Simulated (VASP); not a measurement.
# Which magnetic order does Praseodymium take?, part 2 of 6

Aim: compare collinear orders of Praseodymium. The start is a cell from a database of measured crystal structures.

VASP 6.6.1, plane waves and PAW; the level of theory is named at each step.

So far: Starting point; Relax in the ferromagnetic state.

### 2. Relax in the ferromagnetic state (continued)

Level of this step: PBE, DFT+U (Pr f 4 eV), spin-polarised from a ferromagnetic start; plane waves and PAW (Pr) (VASP).

Parts of OUTCAR (step 2):

```text
ion  position               nearest neighbor table
   1  0.667  0.333  0.250-
   2  0.333  0.667  0.750-
   3  0.000  0.000  0.500-
   4  0.000  0.000  0.000-

  LATTYP: Found a hexagonal cell.
 ALAT       =     3.6725000000
 C/A-ratio  =     3.2227093261

 Subroutine GETGRP returns: Found 24 space group operations
 (whereof 12 operations were pure point group operations)

The static configuration has the point symmetry D_3d.
 The point group associated with its full space group is D_6h.

 Found     14 irreducible k-points:

   k-points           NKPTS =     14   k-points in BZ     NKDIM =     14   number of bands    NBANDS=     39

   dimension x,y,z NGX =    24 NGY =   24 NGZ =   80
   dimension x,y,z NGXF=    48 NGYF=   48 NGZF=  160

   ENCUT  =  410.0 eV  30.13 Ry    5.49 a.u.   6.06  6.06 19.54*2*pi/ulx,y,z

   NELECT =      52.0000    total number of electrons

 k-points in reciprocal lattice and weights: Automatic mesh
   0.00000000  0.00000000  0.00000000       0.014
   0.16666667 -0.00000000  0.00000000       0.083
   0.33333333 -0.00000000  0.00000000       0.083
   0.50000000 -0.00000000  0.00000000       0.042
   0.16666667  0.16666667  0.00000000       0.083
   0.33333333  0.16666667  0.00000000       0.167
   0.33333333  0.33333333  0.00000000       0.028
   0.00000000  0.00000000  0.50000000       0.014
   0.16666667 -0.00000000  0.50000000       0.083
[...]
0.33333333  0.16666667  0.50000000       0.167
   0.33333333  0.33333333  0.50000000       0.028

atom =   1  type =  1  l = 3

 onsite density matrix

spin component  1

  0.0053 -0.0000  0.0000 -0.0000  0.0000 -0.0000  0.0000
 -0.0000  0.7483  0.0000 -0.0000  0.0000 -0.0000 -0.0000
  0.0000  0.0000  0.0010  0.0000  0.0000  0.0000  0.0000
 -0.0000 -0.0000  0.0000  0.8020  0.0000  0.0000 -0.0000
  0.0000  0.0000  0.0000  0.0000  0.0010 -0.0000  0.0000
 -0.0000 -0.0000  0.0000  0.0000 -0.0000  0.7483  0.0000
  0.0000 -0.0000  0.0000 -0.0000  0.0000  0.0000  0.0010

spin component  2

  0.0013 -0.0000  0.0000  0.0000 -0.0000  0.0000  0.0000
 -0.0000  0.0007  0.0000  0.0000 -0.0000  0.0000 -0.0000
  0.0000  0.0000  0.0007 -0.0000  0.0000 -0.0000 -0.0000
  0.0000  0.0000 -0.0000  0.0008  0.0000  0.0000  0.0000
 -0.0000 -0.0000  0.0000  0.0000  0.0007 -0.0000  0.0000
  0.0000  0.0000 -0.0000  0.0000 -0.0000  0.0007  0.0000
  0.0000 -0.0000 -0.0000  0.0000  0.0000  0.0000  0.0006

 occupancies and eigenvectors

  o =  0.0006  v =  0.0000  0.0000  0.0000  0.0000  0.0000  0.0000  0.0000 -0.0000  0.0000  0.0000 -0.0000 -0.0000 -0.0000  1.0000      0.0000  0.0000  0.0000  0.0000  0.0000  0.0000  0.0000  0.0000  0.0000  0.0000  0.0000  0.0000  0.0000  0.0000
  o =  0.0007  v =  0.0000  0.0000  0.0000  0.0000  0.0000  0.0000  0.0000 -0.0000  0.0000  0.0000  0.0000 -1.0000 -0.0000 -0.0000      0.0000  0.0000  0.0000  0.0000  0.0000  0.0000  0.0000  0.0000  0.0000  0.0000  0.0000  0.0000  0.0000  0.0000
  o =  0.0007  v =  0.0000  0.0000  0.0000  0.0000  0.0000  0.0000  0.0000  0.0000 -0.0000 -1.0000 -0.0000 -0.0000 -0.0000 -0.0000      0.0000  0.0000  0.0000  0.0000  0.0000  0.0000  0.0000  0.0000  0.0000  0.0000  0.0000  0.0000  0.0000  0.0000
  o =  0.0007  v =  0.0000  0.0000  0.0000  0.0000  0.0000  0.0000  0.0000  0.0000  0.0043  0.0000  0.0000  0.0000 -1.0000  0.0000      0.0000  0.0000  0.0000  0.0000  0.0000  0.0000  0.0000  0.0000  0.0000  0.0000  0.0000  0.0000  0.0000  0.0000
  o =  0.0007  v =  0.0000  0.0000  0.0000  0.0000  0.0000  0.0000  0.0000  0.0000  1.0000 -0.0000 -0.0000  0.0000  0.0043 -0.0000      0.0000  0.0000  0.0000  0.0000  0.0000  0.0000  0.0000  0.0000  0.0000  0.0000  0.0000  0.0000  0.0000  0.0000
  o =  0.0008  v =  0.0000  0.0000  0.0000  0.0000  0.0000  0.0000  0.0000 -0.0000  0.0000  0.0000  1.0000  0.0000  0.0000  0.0000      0.0000  0.0000  0.0000  0.0000  0.0000  0.0000  0.0000  0.0000  0.0000  0.0000  0.0000  0.0000  0.0000  0.0000
  o =  0.0010  v = -0.0000  0.0000  0.0000 -0.0000 -1.0000 -0.0000  0.0000  0.0000  0.0000  0.0000  0.0000  0.0000  0.0000  0.0000      0.0000  0.0000  0.0000  0.0000  0.0000  0.0000  0.0000  0.0000  0.0000  0.0000  0.0000  0.0000  0.0000  0.0000
  o =  0.0010  v = -0.0000  0.0000  1.0000  0.0000  0.0000 -0.0000 -0.0000  0.0000  0.0000  0.0000  0.0000  0.0000  0.0000  0.0000      0.0000  0.0000  0.0000  0.0000  0.0000  0.0000  0.0000  0.0000  0.0000  0.0000  0.0000  0.0000  0.0000  0.0000
  o =  0.0010  v = -0.0000  0.0000  0.0000 -0.0000  0.0000  0.0000  1.0000  0.0000  0.0000  0.0000  0.0000  0.0000  0.0000  0.0000      0.0000  0.0000  0.0000  0.0000  0.0000  0.0000  0.0000  0.0000  0.0000  0.0000  0.0000  0.0000  0.0000  0.0000
  o =  0.0013  v =  0.0000  0.0000  0.0000  0.0000  0.0000  0.0000  0.0000  1.0000 -0.0000  0.0000  0.0000 -0.0000  0.0000  0.0000      0.0000  0.0000  0.0000  0.0000  0.0000  0.0000  0.0000  0.0000  0.0000  0.0000  0.0000  0.0000  0.0000  0.0000
  o =  0.0053  v =  1.0000  0.0000  0.0000  0.0000  0.0000  0.0000  0.0000  0.0000  0.0000  0.0000  0.0000  0.0000  0.0000  0.0000      0.0000  0.0000  0.0000  0.0000  0.0000  0.0000  0.0000  0.0000  0.0000  0.0000  0.0000  0.0000  0.0000  0.0000
  o =  0.7483  v =  0.0000  0.4690 -0.0000  0.0000  0.0000 -0.8832  0.0000  0.0000  0.0000  0.0000  0.0000  0.0000  0.0000  0.0000      0.0000  0.0000  0.0000  0.0000  0.0000  0.0000  0.0000  0.0000  0.0000  0.0000  0.0000  0.0000  0.0000  0.0000
  o =  0.7483  v = -0.0000  0.8832 -0.0000 -0.0000 -0.0000  0.4690 -0.0000  0.0000  0.0000  0.0000  0.0000  0.0000  0.0000  0.0000      0.0000  0.0000  0.0000  0.0000  0.0000  0.0000  0.0000  0.0000  0.0000  0.0000  0.0000  0.0000  0.0000  0.0000
  o =  0.8020  v = -0.0000 -0.0000  0.0000  1.0000  0.0000  0.0000  0.0000  0.0000  0.0000  0.0000  0.0000  0.0000  0.0000  0.0000      0.0000  0.0000  0.0000  0.0000  0.0000  0.0000  0.0000  0.0000  0.0000  0.0000  0.0000  0.0000  0.0000  0.0000

atom =   2  type =  1  l = 3

 onsite density matrix

spin component  1

  0.0053  0.0000  0.0000 -0.0000 -0.0000 -0.0000 -0.0000
  0.0000  0.7483 -0.0000 -0.0000 -0.0000 -0.0000 -0.0000
  0.0000 -0.0000  0.0010  0.0000  0.0000  0.0000  0.0000
 -0.0000 -0.0000  0.0000  0.8020  0.0000  0.0000  0.0000
 -0.0000 -0.0000  0.0000  0.0000  0.0010 -0.0000  0.0000
 -0.0000 -0.0000  0.0000  0.0000 -0.0000  0.7483  0.0000
 -0.0000 -0.0000  0.0000  0.0000  0.0000  0.0000  0.0010

spin component  2

  0.0013  0.0000  0.0000  0.0000  0.0000  0.0000 -0.0000
  0.0000  0.0007  0.0000  0.0000 -0.0000  0.0000 -0.0000
  0.0000  0.0000  0.0007 -0.0000  0.0000 -0.0000 -0.0000
  0.0000  0.0000 -0.0000  0.0008 -0.0000  0.0000 -0.0000
  0.0000 -0.0000  0.0000 -0.0000  0.0007 -0.0000  0.0000
[...]
o =  0.0010  v =  0.0000  0.0000  0.0000  0.0000  0.0000  0.0000  0.0000 -0.8919  0.0000 -0.0000  0.4522  0.0000 -0.0000  0.0000      0.0000  0.0000  0.0000  0.0000  0.0000  0.0000  0.0000  0.0000  0.0000  0.0000  0.0000  0.0000  0.0000  0.0000
  o =  0.0014  v =  0.0000 -0.0000 -0.0000  0.0000 -0.0000  0.0000  1.0000  0.0000  0.0000  0.0000  0.0000  0.0000  0.0000  0.0000      0.0000  0.0000  0.0000  0.0000  0.0000  0.0000  0.0000  0.0000  0.0000  0.0000  0.0000  0.0000  0.0000  0.0000
  o =  0.0020  v = -0.0000  0.4688  0.0105 -0.0000  0.8832  0.0055  0.0000  0.0000  0.0000  0.0000  0.0000  0.0000  0.0000  0.0000      0.0000  0.0000  0.0000  0.0000  0.0000  0.0000  0.0000  0.0000  0.0000  0.0000  0.0000  0.0000  0.0000  0.0000
  o =  0.0020  v =  0.0000  0.0055 -0.8832  0.0000  0.0105 -0.4688  0.0000  0.0000  0.0000  0.0000  0.0000  0.0000  0.0000  0.0000      0.0000  0.0000  0.0000  0.0000  0.0000  0.0000  0.0000  0.0000  0.0000  0.0000  0.0000  0.0000  0.0000  0.0000
  o =  0.0020  v =  0.0000  0.0000  0.0000  0.0000  0.0000  0.0000  0.0000 -0.4522 -0.0000 -0.0000 -0.8919 -0.0000  0.0000 -0.0000      0.0000  0.0000  0.0000  0.0000  0.0000  0.0000  0.0000  0.0000  0.0000  0.0000  0.0000  0.0000  0.0000  0.0000
  o =  0.0024  v =  0.0000  0.0000  0.0000  0.0000  0.0000  0.0000  0.0000  0.0000 -0.9462 -0.0003  0.0000  0.3236  0.0008  0.0000      0.0000  0.0000  0.0000  0.0000  0.0000  0.0000  0.0000  0.0000  0.0000  0.0000  0.0000  0.0000  0.0000  0.0000
  o =  0.0024  v =  0.0000  0.0000  0.0000  0.0000  0.0000  0.0000  0.0000 -0.0000 -0.0008  0.3236 -0.0000  0.0003 -0.9462  0.0000      0.0000  0.0000  0.0000  0.0000  0.0000  0.0000  0.0000  0.0000  0.0000  0.0000  0.0000  0.0000  0.0000  0.0000
  o =  0.3691  v =  0.0000 -0.8833  0.0002  0.0000  0.4689 -0.0003  0.0000  0.0000  0.0000  0.0000  0.0000  0.0000  0.0000  0.0000      0.0000  0.0000  0.0000  0.0000  0.0000  0.0000  0.0000  0.0000  0.0000  0.0000  0.0000  0.0000  0.0000  0.0000
  o =  0.3691  v =  0.0000  0.0003  0.4689  0.0000 -0.0002 -0.8833 -0.0000  0.0000  0.0000  0.0000  0.0000  0.0000  0.0000  0.0000      0.0000  0.0000  0.0000  0.0000  0.0000  0.0000  0.0000  0.0000  0.0000  0.0000  0.0000  0.0000  0.0000  0.0000
  o =  0.3771  v = -0.7030 -0.0000  0.0000 -0.7112  0.0000 -0.0000  0.0000  0.0000  0.0000  0.0000  0.0000  0.0000  0.0000  0.0000      0.0000  0.0000  0.0000  0.0000  0.0000  0.0000  0.0000  0.0000  0.0000  0.0000  0.0000  0.0000  0.0000  0.0000
  o =  0.9589  v = -0.7112  0.0000 -0.0000  0.7030 -0.0000  0.0000  0.0000  0.0000  0.0000  0.0000  0.0000  0.0000  0.0000  0.0000      0.0000  0.0000  0.0000  0.0000  0.0000  0.0000  0.0000  0.0000  0.0000  0.0000  0.0000  0.0000  0.0000  0.0000

 average (electrostatic) potential at core
       1 -72.7259       2 -72.7259       3 -74.3010       4 -74.3010

 E-fermi :   5.8225

 spin component 1
 k-point     1 :       0.0000    0.0000    0.0000
  band No.  band energies     occupation
    ...
     28       5.6202      1.00000
     29       5.6202      1.00000
     30       5.6408      1.00000
     31       5.7957      0.77611
     32       5.7957      0.77594
     33       5.8690      0.09427
     34       5.8690      0.09418
     35       6.8786      0.00000
     36       6.9990      0.00000
     37       7.0598      0.00000
    ...

 k-point     2 :       0.1667   -0.0000    0.0000
  band No.  band energies     occupation
    ...
     27       5.5735      1.00000
     28       5.6476      1.00000
     29       5.6589      1.00000
     30       5.7243      0.99726
     31       5.7389      0.99098
     32       5.8281      0.43703
     33       5.8369      0.34205
     34       5.8797      0.05283
     35       6.1880      0.00000
     36       6.5373      0.00000
    ...

 k-point     3 :       0.3333   -0.0000    0.0000
  band No.  band energies     occupation
    ...
     27       5.4646      1.00000
     28       5.7057      0.99952
     29       5.7386      0.99116
     30       5.7479      0.98263
     31       5.7699      0.93148
     32       5.8340      0.37284
     33       5.8894      0.02922
     34       5.9009      0.01332
     35       5.9474      0.00021
     36       6.0265      0.00000
    ...

 k-point     4 :       0.5000   -0.0000    0.0000
  band No.  band energies     occupation
    ...
     28       5.6347      1.00000
     29       5.7174      0.99852
     30       5.7979      0.75651
     31       5.8009      0.72932
     32       5.8033      0.70656
     33       5.9060      0.00908
     34       5.9194      0.00307
     35       5.9205      0.00279
     36       5.9475      0.00020
     37       6.1745      0.00000
    ...

 k-point     5 :       0.1667    0.1667    0.0000
  band No.  band energies     occupation
    ...
     29       5.7145      0.99888
     30       5.7218      0.99779
     31       5.7339      0.99387
     32       5.7849      0.85629
     33       5.8133      0.60300
     34       5.8665      0.10690
     35       5.9248      0.00190
     36       6.0980      0.00000
     37       6.2298      0.00000
     38       6.5428      0.00000
    ...

 k-point     6 :       0.3333    0.1667    0.0000
  band No.  band energies     occupation
    ...
     27       5.5010      1.00000
     28       5.6325      1.00000
     29       5.6643      1.00000
     30       5.7908      0.81500
     31       5.8144      0.59025
     32       5.8371      0.33947
     33       5.9114      0.00598
     34       5.9322      0.00096
     35       6.0246      0.00000
     36       6.0390      0.00000
    ...

  Total       -0.0071710     -0.0071710     -0.0581908      0.0000000     -0.0000000      0.0000000
  in kB       -0.0803984     -0.0803984     -0.6524139      0.0000000     -0.0000000      0.0000000
  external PRESSURE =      -0.2710702 kB  Pullay stress =       0.0000000 kB

  energy-cutoff  :      410.00
  volume of cell :      142.90
      direct lattice vectors                 reciprocal lattice vectors
     3.740913373  0.000000000  0.000000000     0.267314396  0.154334039 -0.000000000
    -1.870456686  3.239726014  0.000000000    -0.000000000  0.308668077 -0.000000000
     0.000000000  0.000000000 11.791139499    -0.000000000 -0.000000000  0.084809445

 POSITION                                       TOTAL-FORCE (eV/Angst)
 -----------------------------------------------------------------------------------
      1.87046      1.07991      2.94778         0.000000     -0.000000      0.000000
     -0.00000      2.15982      8.84335        -0.000000      0.000000      0.000000
      0.00000      0.00000      5.89557         0.000000      0.000000     -0.000000
      0.00000      0.00000      0.00000         0.000000      0.000000     -0.000000
 -----------------------------------------------------------------------------------
    total drift:                                0.000000     -0.000000     -0.000000

  FREE ENERGIE OF THE ION-ELECTRON SYSTEM (eV)
  ---------------------------------------------------
  free  energy   TOTEN  =       -15.5125115241 eV

  energy  without entropy=      -15.4730353366  energy(sigma->0) =      -15.49277343

 reached required accuracy - stopping structural energy minimisation

 total charge
# of ion       s       p       d       f       tot
--------------------------------------------------
    1        1.996   5.303   0.514   2.306  10.119
    2        1.996   5.303   0.514   2.306  10.119
    3        1.990   5.292   0.607   2.088   9.978
    4        1.990   5.292   0.607   2.088   9.978
--------------------------------------------------
tot          7.974  21.189   2.242   8.788  40.193

 magnetization (x)
# of ion       s       p       d       f       tot
--------------------------------------------------
    1       -0.014  -0.031   0.089   2.295   2.338
    2       -0.014  -0.031   0.089   2.295   2.338
    3       -0.010  -0.034   0.101   2.068   2.126
    4       -0.010  -0.034   0.101   2.068   2.126
--------------------------------------------------
tot         -0.047  -0.130   0.379   8.726   8.928

[... 6 further parts left out ...]
```

CONTCAR:

```
Pr
   1.00000000000000
     3.7409133729243527    0.0000000000000000    0.0000000000000000
    -1.8704566864621763    3.2397260143111613    0.0000000000000000
     0.0000000000000000    0.0000000000000000   11.7911394989688638
  Pr
     4
Direct
     0.6666666667000030    0.3333333332999970    0.2500000000000000
     0.3333333332999970    0.6666666667000030    0.7500000000000000
     0.0000000000000000    0.0000000000000000    0.5000000000000000
     0.0000000000000000    0.0000000000000000    0.0000000000000000
```

The magnetic state follows from one typed start and may not be the lowest. The k-mesh is coarse for a metal. DFT+U on an f shell has many metastable occupations, and no search among them was made. The run keeps the 24 symmetry operations of its start, so it cannot find a distortion of lower symmetry.

Relaxation path:

```csv
step,energy less that of the first step (eV),largest force (eV/Å),pressure (GPa),volume (Å³)
1,0.0000,0.0000,0.69,138.24
2,-0.0137,0.0000,0.33,140.64
3,-0.0171,0.0000,0.03,141.67
4,-0.0182,0.0000,-0.33,142.13
5,-0.0177,0.0000,0.26,141.89
6,-0.0180,0.0000,0.22,142.05
7,-0.0189,0.0000,0.02,142.32
8,-0.0193,0.0000,0.23,142.52
9,-0.0198,0.0000,-0.03,142.90
```

```csv
"conventional cell, symmetrised",before,after,change
a (Å),3.673,3.741,+1.9 %
b (Å),3.673,3.741,+1.9 %
c (Å),11.835,11.791,-0.4 %
volume (Å³/atom),34.56,35.73,+3.4 %
```

Final coordinates:

```xyz
4
Lattice="3.7409 0.0000 0.0000 -1.8705 3.2397 0.0000 0.0000 0.0000 11.7911" Properties=species:S:1:pos:R:3 pbc="T T T"
Pr    1.8705    1.0799    2.9478
Pr    0.0000    2.1598    8.8434
Pr    0.0000    0.0000    5.8956
Pr    0.0000    0.0000    0.0000
```

Numbers from this step:

```
electronic cycles                                 : 197
electrons                                         : 52
free energy (TOTEN)                               : -15.51 eV
energy at zero smearing                           : -15.49 eV
Fermi energy                                      : 5.822 eV
moment of the cell, from the last line of the log : 10.65 μB
labelled metallic, from the levels on this mesh   : yes
```

Spin moment in the PAW sphere by atom:

```csv
atom,spin moment in the PAW sphere (μB)
Pr1,2.34
Pr2,2.34
Pr3,2.13
Pr4,2.13
```

The run ended after 9 ionic steps, 0.020 eV below its first step, once forces and stress met EDIFFG = -0.02.

Measured cost of this study's runs, whether or not they are used above (VASP, Pr, 4 atoms, k-mesh 6×6×2, cutoff 410 eV), all on 1 MPI rank of Intel Xeon 6975P-C (Granite Rapids), shared host:

| run | level | runs | wall time |
| --- | --- | --- | --- |
| cell relaxation | PBE+U, spin-polarised | 1 | 15 min |
| SCF | PBE+U, spin-polarised | 2 | 4.3 to 13 min each |
| SCF | PBE+U | 1 | 2.4 min |

(Part 2 of 6 ends here.)

[Lines on the potential files, build, host, timing and source positions are cut from VASP's logs without a mark.]

[Logs are printed without paths, hosts, clocks, repeated set-up lines and the standing remarks that a program may print on its own settings, such as how far it seeks lower states.]

[Hosts, paths, dates, database ids (printed as entryN), source tags and the programs' standing remarks are cut or masked in the printed files.]

[In band tables of VASP the shares of atoms and orbitals are scaled to a sum of 1 inside the atoms' spheres.]

[Runs that stopped without an error message from VASP are left out.]
